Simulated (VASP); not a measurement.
Here is a VASP 6.6.1 calculation.

Contents of INCAR:

```
SYSTEM = LaAs
PREC = Accurate
ENCUT = 520
EDIFF = 1E-7
ISMEAR = -1
SIGMA = 0.05
LREAL = .False.
LASPH = .True.
NELM = 80
ALGO = Normal
ISIF = 2
LWAVE = .False.
LCHARG = .False.
GGA = PS
NBANDS = 15
```

KPOINTS

```
regular mesh
0
Gamma
  12 12 12
  0 0 0
```

Contents of POSCAR:

```
LaAs
1.0
    0.0000000000      3.0419456894      3.0419456894
    3.0419456894      0.0000000000      3.0419456894
    3.0419456894      3.0419456894      0.0000000000
La As
1 1
Direct
    0.0000000000      0.0000000000      0.0000000000
    0.5000000000      0.5000000000      0.5000000000
```

Potentials or basis: VASP PAW PBE potentials, release 64 (La, As).

Run with:

```console
$ cat potpaw_PBE.64/La/POTCAR potpaw_PBE.64/As/POTCAR > POTCAR
$ mpirun -np 1 vasp_std > vasp.out
```

(1) Estimate the pressure.

(2) Predict the band gap on the k mesh.

## Answers

(1) 1.0 GPa.

(2) zero (band 8 reaches 6.29 eV, above the bottom of band 9 at 5.97 eV).

Caveat: the PAW data sets were made with another functional, which shifts forces and pressure a little; spin-orbit coupling is left out, which moves the levels of the heavy elements.

Time and hardware: the PBEsol single point behind this (2 atoms in its input) took 90 s of wall time on one MPI rank of Intel Xeon Platinum 8488C (Sapphire Rapids). The host was shared with other jobs.
